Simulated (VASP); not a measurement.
# MnRh (Pm-3m) in VASP: notebook

One crystal, MnRh, is run at these levels: PBE; tasks: single point.

All numbers are computed with VASP 6.6.1; they aren't measurements. Logs are shortened: lines on timing, memory, paths and dates and some standing lists are left out, and cuts for length are marked.

### Step 1. The crystal as given

It takes space group Pm-3m (No. 221, cubic). The conventional cell has a = 3.044 Å, b = 3.044 Å, c = 3.044 Å, α = 90.00°, β = 90.00°, γ = 90.00°. Rh (site symmetry m-3m) has 8 Mn at 2.64 Å as nearest neighbours. Mn (site symmetry m-3m) is surrounded by 8 Rh at 2.64 Å.

### Step 2. Single point, PBE, collinear spin, ferromagnetic start

The input, INCAR:

```
ADDGRID  = False        
ALGO     = Normal         # electronic algorithm
EDIFF    = 1E-6           # SCF threshold, eV
ENCUT    = 350            # plane-wave cutoff, eV
GGA      = PE             # functional
ISIF     = 2              # what is computed and relaxed
ISMEAR   = 0              # smearing method
ISPIN    = 2              # spin polarisation
LASPH    = True           # aspherical terms in the spheres
LCHARG   = False          # write CHGCAR
LMAXMIX  = 4              # l up to which the mixer works
LORBIT   = 11             # projections on sites
LREAL    = False          # projectors in reciprocal space
LWAVE    = False          # write WAVECAR
MAGMOM   = 0.6 4          # initial moments
NELM     = 100            # most SCF steps
PREC     = Accurate       # precision mode
SIGMA    = 0.15           # smearing width, eV
```

The input, KPOINTS:

```
k-points
0
Gamma
  11 11 11
```

The input, POSCAR:

```
MnRh
1.0
    3.0440000000      0.0000000000      0.0000000000
    0.0000000000      3.0440000000      0.0000000000
    0.0000000000      0.0000000000      3.0440000000
Rh Mn
1 1
Direct
    0.5000000000      0.5000000000      0.5000000000
    0.0000000000      0.0000000000      0.0000000000
```

Potentials or basis: VASP PAW PBE potentials, release 64 (Rh, Mn).

On the command line:

```bash
cat potpaw_PBE.64/Rh/POTCAR potpaw_PBE.64/Mn/POTCAR > POTCAR
mpirun -np 1 vasp_std > vasp.out
```

OUTCAR:

```text
EDIFF = 1E-6
   ENCUT = 350
   GGA = PE
   ISIF = 2
   ISMEAR = 0
   ISPIN = 2
   LASPH = True
   LORBIT = 11
   LREAL = False
   NELM = 100
   PREC = Accurate

 Found     56 irreducible k-points:

 Following reciprocal coordinates:
            Coordinates               Weight
  0.000000  0.000000  0.000000      1.000000
  0.090909  0.000000  0.000000      6.000000
  0.181818  0.000000  0.000000      6.000000
  0.272727  0.000000  0.000000      6.000000
  0.363636  0.000000  0.000000      6.000000
  0.454545  0.000000  0.000000      6.000000
   k-points           NKPTS =     56   k-points in BZ     NKDIM =     56   number of bands    NBANDS=     14
   number of dos      NEDOS =    301   number of ions     NIONS =      2
   total plane-waves  NPLWV =   8000
   dimension x,y,z NGX =    20 NGY =   20 NGZ =   20
   dimension x,y,z NGXF=    40 NGYF=   40 NGZF=   40
   ions per type =               1   1
   NGX,Y,Z   is equivalent  to a cutoff of  10.92, 10.92, 10.92 a.u.
   NGXF,Y,Z  is equivalent  to a cutoff of  21.85, 21.85, 21.85 a.u.
 SYSTEM =  unknown system
   PREC   = accura    normal or accurate (medium, high low for compatibility)
   ISTART =      0    job   : 0-new  1-cont  2-samecut
   ICHARG =      2    charge: 1-file 2-atom 10-const
   ISPIN  =      2    spin polarized calculation?
   LNONCOLLINEAR =      F non collinear calculations
   LSORBIT =      F    spin-orbit coupling
   LASPH  =      T    aspherical Exc in radial PAW
   ENCUT  =  350.0 eV  25.72 Ry    5.07 a.u.   4.64  4.64  4.64*2*pi/ulx,y,z
   NELM   =    100;   NELMIN=  2; NELMDL= -5     # of ELM steps
   EDIFF  = 0.1E-05   stopping-criterion for ELM
   LREAL  =      F    real-space projection
   EDIFFG = 0.1E-04   stopping-criterion for IOM
   NSW    =      0    number of steps for IOM
   IBRION =     -1    ionic relax: 0-MD 1-quasi-New 2-CG
   NFREE  =      0    steps in history (QN), initial steepest desc. (CG)
   ISIF   =      2    stress and relaxation
   ISYM   =      2    0-nonsym 1-usesym 2-fastsym
   POTIM  = 0.5000    time-step for ionic-motion
   TEBEG  =    0.0;   TEEND  =   0.0 temperature during run
   PSTRESS=    0.0 pullay stress
   NELECT =      16.0000    total number of electrons
   NUPDOWN=      -1.0000    fix difference up-down
   EMIN   =  10.00;   EMAX   =-10.00  energy-range for DOS
   EFERMI =   0.00;   METHOD = LEGACY
   ISMEAR =     0;   SIGMA  =   0.15  broadening in eV -4-tet -1-fermi 0-gaus
   EFERMI_NEDOS =   21; number of points for ismear=-14 and -15
   IALGO  =     38    algorithm
   IMIX   =      4    mixing-type and parameters
     AMIX     =   0.40;   BMIX     =  1.00
     AMIX_MAG =   1.60;   BMIX_MAG =  1.00
  volume/ion in A,a.u.               =      14.10        95.17
  Fermi-wavevector in a.u.,A,eV,Ry     =   1.355200  2.560957 24.988025  1.836568
  Thomas-Fermi vector in A             =   2.482308
   LORBIT       =     11    0 simple, 1 ext, 2 COOP (PROOUT), +10 PAW based schemes
   GGA     = PE    functional components
   LHFCALC =     F    Hartree Fock is set to
   AEXX    =    0.0000 exact exchange contribution
   IVDW    =     0    specifies the selected vdW correction
   LEPSILON=     F    determine dielectric tensor
   LRPA    =     F    only Hartree local field effects (RPA)
 spin polarized calculation
 Gauss-broadening in eV      SIGMA  =   0.15
[... 27 lines left out ...]
  band No.  band energies     occupation
      1       0.2993      1.00000
      2       2.8683      1.00000
      3       2.8683      1.00000
      4       5.4458      1.00000
      5       5.4458      1.00000
      6       5.4458      1.00000
      7       6.9493      1.00000
      8       6.9493      1.00000
      9       8.3318      0.00506
     10       8.3318      0.00506
     11       8.3318      0.00506
     12      16.6904      0.00000
     13      16.6904      0.00000
     14      16.6904      0.00000
[... 71 lines left out ...]
      1       3.1998      1.00000
      2       3.8715      1.00000
      3       4.4487      1.00000
      4       5.1450      1.00000
      5       5.8093      1.00000
      6       5.8093      1.00000
      7       6.1335      1.00000
      8       6.1335      1.00000
      9       6.4657      1.00000
     10       7.1727      1.00000
     11       7.7592      0.99765
     12       9.2976      0.00000
     13      22.2738      0.00000
     14      22.9254      0.00000

 [... further k-points ...]

 spin component 2

 k-point     1 :       0.0000    0.0000    0.0000
  band No.  band energies     occupation
      1       0.6969      1.00000
      2       3.9139      1.00000
      3       3.9139      1.00000
      4       6.6521      1.00000
      5       6.6521      1.00000
      6       6.6521      1.00000
      7       9.7229      0.00000
      8       9.7230      0.00000
      9      10.6246      0.00000
     10      10.6247      0.00000
     11      10.6247      0.00000
     12      17.1862      0.00000
     13      17.1862      0.00000
     14      17.1862      0.00000
[... 71 lines left out ...]
      1       3.5356      1.00000
      2       4.9459      1.00000
      3       5.0308      1.00000
      4       6.1937      1.00000
      5       6.1937      1.00000
      6       7.3198      1.00000
      7       8.1608      0.16884
      8       8.9386      0.00000
      9       8.9387      0.00000
     10       9.7225      0.00000
     11       9.7687      0.00000
     12      11.1864      0.00000
     13      23.5105      0.00000
     14      23.6660      0.00000

 [... further k-points ...]
[... 5 lines left out ...]
  --------------------------------------------------------------------------------------
  -------------------------------------------------------------------------------------
  Total       -0.5338526     -0.5338526     -0.5338526      0.0000000      0.0000000     -0.0000000
  in kB      -30.3248029    -30.3248029    -30.3248029      0.0000000      0.0000000     -0.0000000
  external PRESSURE =     -30.3248029 kB  Pullay stress =       0.0000000 kB

 VOLUME and BASIS-vectors are now :
 -----------------------------------------------------------------------------
  energy-cutoff  :      350.00
  volume of cell :       28.21
      direct lattice vectors                 reciprocal lattice vectors
     3.044000000  0.000000000  0.000000000     0.328515112  0.000000000  0.000000000
     0.000000000  3.044000000  0.000000000     0.000000000  0.328515112  0.000000000
     0.000000000  0.000000000  3.044000000     0.000000000  0.000000000  0.328515112

 POSITION                                       TOTAL-FORCE (eV/Angst)
 -----------------------------------------------------------------------------------
      1.52200      1.52200      1.52200         0.000000      0.000000      0.000000
      0.00000      0.00000      0.00000         0.000000      0.000000      0.000000
 -----------------------------------------------------------------------------------
    total drift:                               -0.000000      0.000000     -0.000000

  FREE ENERGIE OF THE ION-ELECTRON SYSTEM (eV)
  ---------------------------------------------------
  free  energy   TOTEN  =       -16.5859275280 eV

  energy  without entropy=      -16.5665718023  energy(sigma->0) =      -16.57624967

 total charge

# of ion       s       p       d       tot
------------------------------------------
    1        0.477   0.502   7.437   8.417
    2        0.350   0.335   4.910   5.595
--------------------------------------------------
tot          0.827   0.837  12.347  14.012

 magnetization (x)

# of ion       s       p       d       tot
------------------------------------------
    1       -0.023  -0.025   0.524   0.475
    2        0.022   0.010   3.444   3.476
--------------------------------------------------
tot         -0.001  -0.015   3.967   3.951
```

OSZICAR:

```text
N       E                     dE             d eps       ncg     rms          rms(c)
DAV:   1     0.615054309379E+02    0.61505E+02   -0.57607E+03  3264   0.892E+02
DAV:   2    -0.160422664484E+02   -0.77548E+02   -0.68442E+02  3214   0.212E+02
DAV:   3    -0.182698269308E+02   -0.22276E+01   -0.21557E+01  3858   0.442E+01
DAV:   4    -0.183040726761E+02   -0.34246E-01   -0.34229E-01  3642   0.455E+00
DAV:   5    -0.183055667497E+02   -0.14941E-02   -0.14940E-02  4580   0.105E+00    0.151E+01
DAV:   6    -0.249783231218E+02   -0.66728E+01   -0.44543E+01  3682   0.118E+02    0.411E+01
DAV:   7    -0.164045392527E+02    0.85738E+01   -0.20655E+01  4484   0.103E+02    0.772E+00
DAV:   8    -0.165863030830E+02   -0.18176E+00   -0.75989E-01  3920   0.144E+01    0.335E+00
DAV:   9    -0.165979725229E+02   -0.11669E-01   -0.53388E-02  4288   0.371E+00    0.192E+00
DAV:  10    -0.165874116220E+02    0.10561E-01   -0.17460E-02  4606   0.238E+00    0.852E-01
DAV:  11    -0.165857649304E+02    0.16467E-02   -0.29658E-03  4096   0.923E-01    0.241E-01
DAV:  12    -0.165859109419E+02   -0.14601E-03   -0.62749E-04  4174   0.597E-01    0.612E-02
DAV:  13    -0.165859325550E+02   -0.21613E-04   -0.89215E-05  4648   0.153E-01    0.372E-02
DAV:  14    -0.165859266459E+02    0.59091E-05   -0.71693E-06  3806   0.429E-02    0.213E-02
DAV:  15    -0.165859275280E+02   -0.88204E-06   -0.16794E-06  2118   0.316E-02
   1 F= -.16585928E+02 E0= -.16576250E+02  d E =-.193557E-01  mag=     4.0763
```

stdout:

```text
POSCAR found type information on POSCAR RhMn
 POSCAR found :  2 types and       2 ions
 scaLAPACK will be used
 LDA part: xc-table for (Slater+PW92), standard interpolation
 POSCAR, INCAR and KPOINTS ok, starting setup
 FFT: planning ... GRIDC
 FFT: planning ... GRID_SOFT
 FFT: planning ... GRID
 WAVECAR not read
 entering main loop
```

Run time: 21 s. Hardware: 1 thread of Intel Xeon Platinum 8488C (Sapphire Rapids), shared host; peak memory 0.14 GiB.

The run converged, but some of its settings lie outside the range that counts as converged, so its numbers aren't taken as properties of the crystal.

Results:

* Free energy: -16.5859 eV
* Pressure: -3.0 GPa
* Band gap on the k mesh: none (metal or under the smearing width)
* Net moment: 4.08 μB per cell
* Site moments: Rh +0.47; Mn +3.48 μB
* Valence electrons inside the program's atomic spheres: Rh 8.42; Mn 5.59

### Step 3. Single point, PBE, collinear spin, ferromagnetic start

INCAR is that of step 2.

KPOINTS is that of step 2.

The input, POSCAR:

```
MnRh
1.0
    3.0440000000      0.0000000000      0.0000000000
    0.0000000000      3.0440000000      0.0000000000
    0.0000000000      0.0000000000      3.0440000000
Rh Mn
1 1
Direct
    0.5066550000      0.5293760000      0.4957500000
    0.0262590000      0.0024920000      0.0073970000
```

Potentials or basis: VASP PAW PBE potentials, release 64 (Rh, Mn).

On the command line:

```bash
cat potpaw_PBE.64/Rh/POTCAR potpaw_PBE.64/Mn/POTCAR > POTCAR
mpirun -np 1 vasp_std > vasp.out
```

Wall time 3.1 min (1 thread of Intel Xeon Platinum 8488C (Sapphire Rapids), shared host); peak memory 0.36 GiB.

These settings aren't checked as converged: the numbers below hold their error.

What came out:

- Free energy: -16.5527 eV
- Pressure: -2.4 GPa
- Largest force: 0.624 eV/Å
- Band gap on the k mesh: none (metal or under the smearing width)
- Net moment: 4.07 μB per cell
- Site moments: Rh +0.48; Mn +3.46 μB
- Valence electrons inside the program's atomic spheres: Rh 8.42; Mn 5.60
